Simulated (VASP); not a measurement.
MgTe (zinc blende): computed properties

These are r2SCAN meta-GGA, VASP's PBE PAW potentials (set 64) (plane waves; VASP) values and carry that method's errors.

```
Item                                                                                                                Result
-----------------------------------------------  -------------------------------------------------------------------------
space group                                                                                                    F-43m (216)
cell                                             a = 6.460 Å, b = 6.460 Å, c = 6.460 Å, α = 90.00°, β = 90.00°, γ = 90.00°
volume per atom                                                                                              33.70 Å³/atom
band gap (over mesh and band path)                                                                                 3.10 eV
smallest direct gap (over mesh and band path)                                                                      3.10 eV
band-edge character without spin-orbit coupling                                                             direct, Γ to Γ
band gap with spin-orbit coupling                                                                                  2.84 eV
density                                                                                                         3.74 g/cm³
mean ε∞ (independent particles)                                                                                       5.19
```

MgTe is modelled in the cubic space group F-43m (No. 216), the zinc blende structure, Pearson symbol cF8. Cell: a = b = c = 6.4598 Å, α = β = γ = 90.00°. Mg on 4a is coordinated by 4 Te at 2.797 Å (tetrahedral). Te on 4d is surrounded by 4 Mg at 2.797 Å (tetrahedral). (Neighbours: up to the widest gap in distance over summed covalent radii, below 1.35, at either atom; cation-cation and far metal-metal contacts left out.)
(The calculation used a cell of 2 atoms; values per cell refer to that cell.)

Measured: gap 3.67 eV at 2 K (computed value off by -0.57 eV), as given by arXiv:1206.3780. Unless said otherwise, spin-orbit coupling is left out, though it shifts the bands of the heavy elements here.

The compound is MgTe in the zinc blende structure, whereas wurtzite is the usual form. It was relaxed first. Symmetry was kept, so distortions that lower it aren't found.
